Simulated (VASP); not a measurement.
CuCl2 under changes of volume

One of the cells (30.001 Å³/atom); the others are scaled copies at fixed shape and fractional positions:

```
Cu Cl
1.0
     4.55059    0.00000    0.00000
     0.00000    4.55059    0.00000
     0.00000    0.00000    4.34631
Cu Cl
1 2
Cartesian
  0.0000 0.0000 0.0000
  0.0000 2.2753 0.0000
  2.2753 0.0000 0.0000
```

Measurements of this composition are mostly on another form, of space group No. 12.

```yaml
Program: VASP 6.6.1
Functional: PBEsol
Potentials_or_basis: VASP PAW PBE potentials, release 64 (Cu, Cl)
Cutoff: 520 eV
k_mesh: 6 × 6 × 6
Occupations: fermi-dirac, width 0.05 eV
Spin: no spin polarisation
```

```csv
volume (Å³/atom),energy over the lowest point (meV/atom),pressure (GPa)
27.648,?,?
28.236,0.00,-0.1
28.824,1.88,-0.9
30.001,13.21,-2.2
30.589,22.11,-2.6
31.177,32.82,-3.2
```

Question: What does the run at 27.648 Å³/atom give?

Answer: Energy over the lowest point 1.10 meV/atom; pressure 0.7 GPa.

Worked out: A Birch-Murnaghan fit of order 3 (a polynomial in V^(-2/3)) to the other rows has its minimum at 28.15 Å³/atom, just outside them, with B0 = V·E''(V) = 39 GPa and B' = 4.8 at fixed shape and positions, which overstates the stiffness. It gives 1.08 meV/atom at 27.648 Å³/atom, against the run's 1.10, and -dE/dV = 0.7 GPa, against 0.7.

Energies are extrapolated to zero smearing.

Caveats: the PAW data sets were made with another functional, which shifts forces and pressure a little; this functional lacks dispersion, which binds the layers, so the pressure and a relaxed spacing across them are unreliable; an odd number of electrons without spin polarisation forces a metal; a magnetic or distorted state may lie lower; the run has no spin polarisation.

Timing: 6 timed runs behind this (PBEsol equation of state; inputs of 3 atoms) took 29 to 37 s of wall time each (median 30 s), on one MPI rank of Intel Xeon 6975P-C (Granite Rapids). Launch command: `mpirun -np 1 vasp_std > vasp.out`. The hosts were shared with other jobs, which can slow a run.
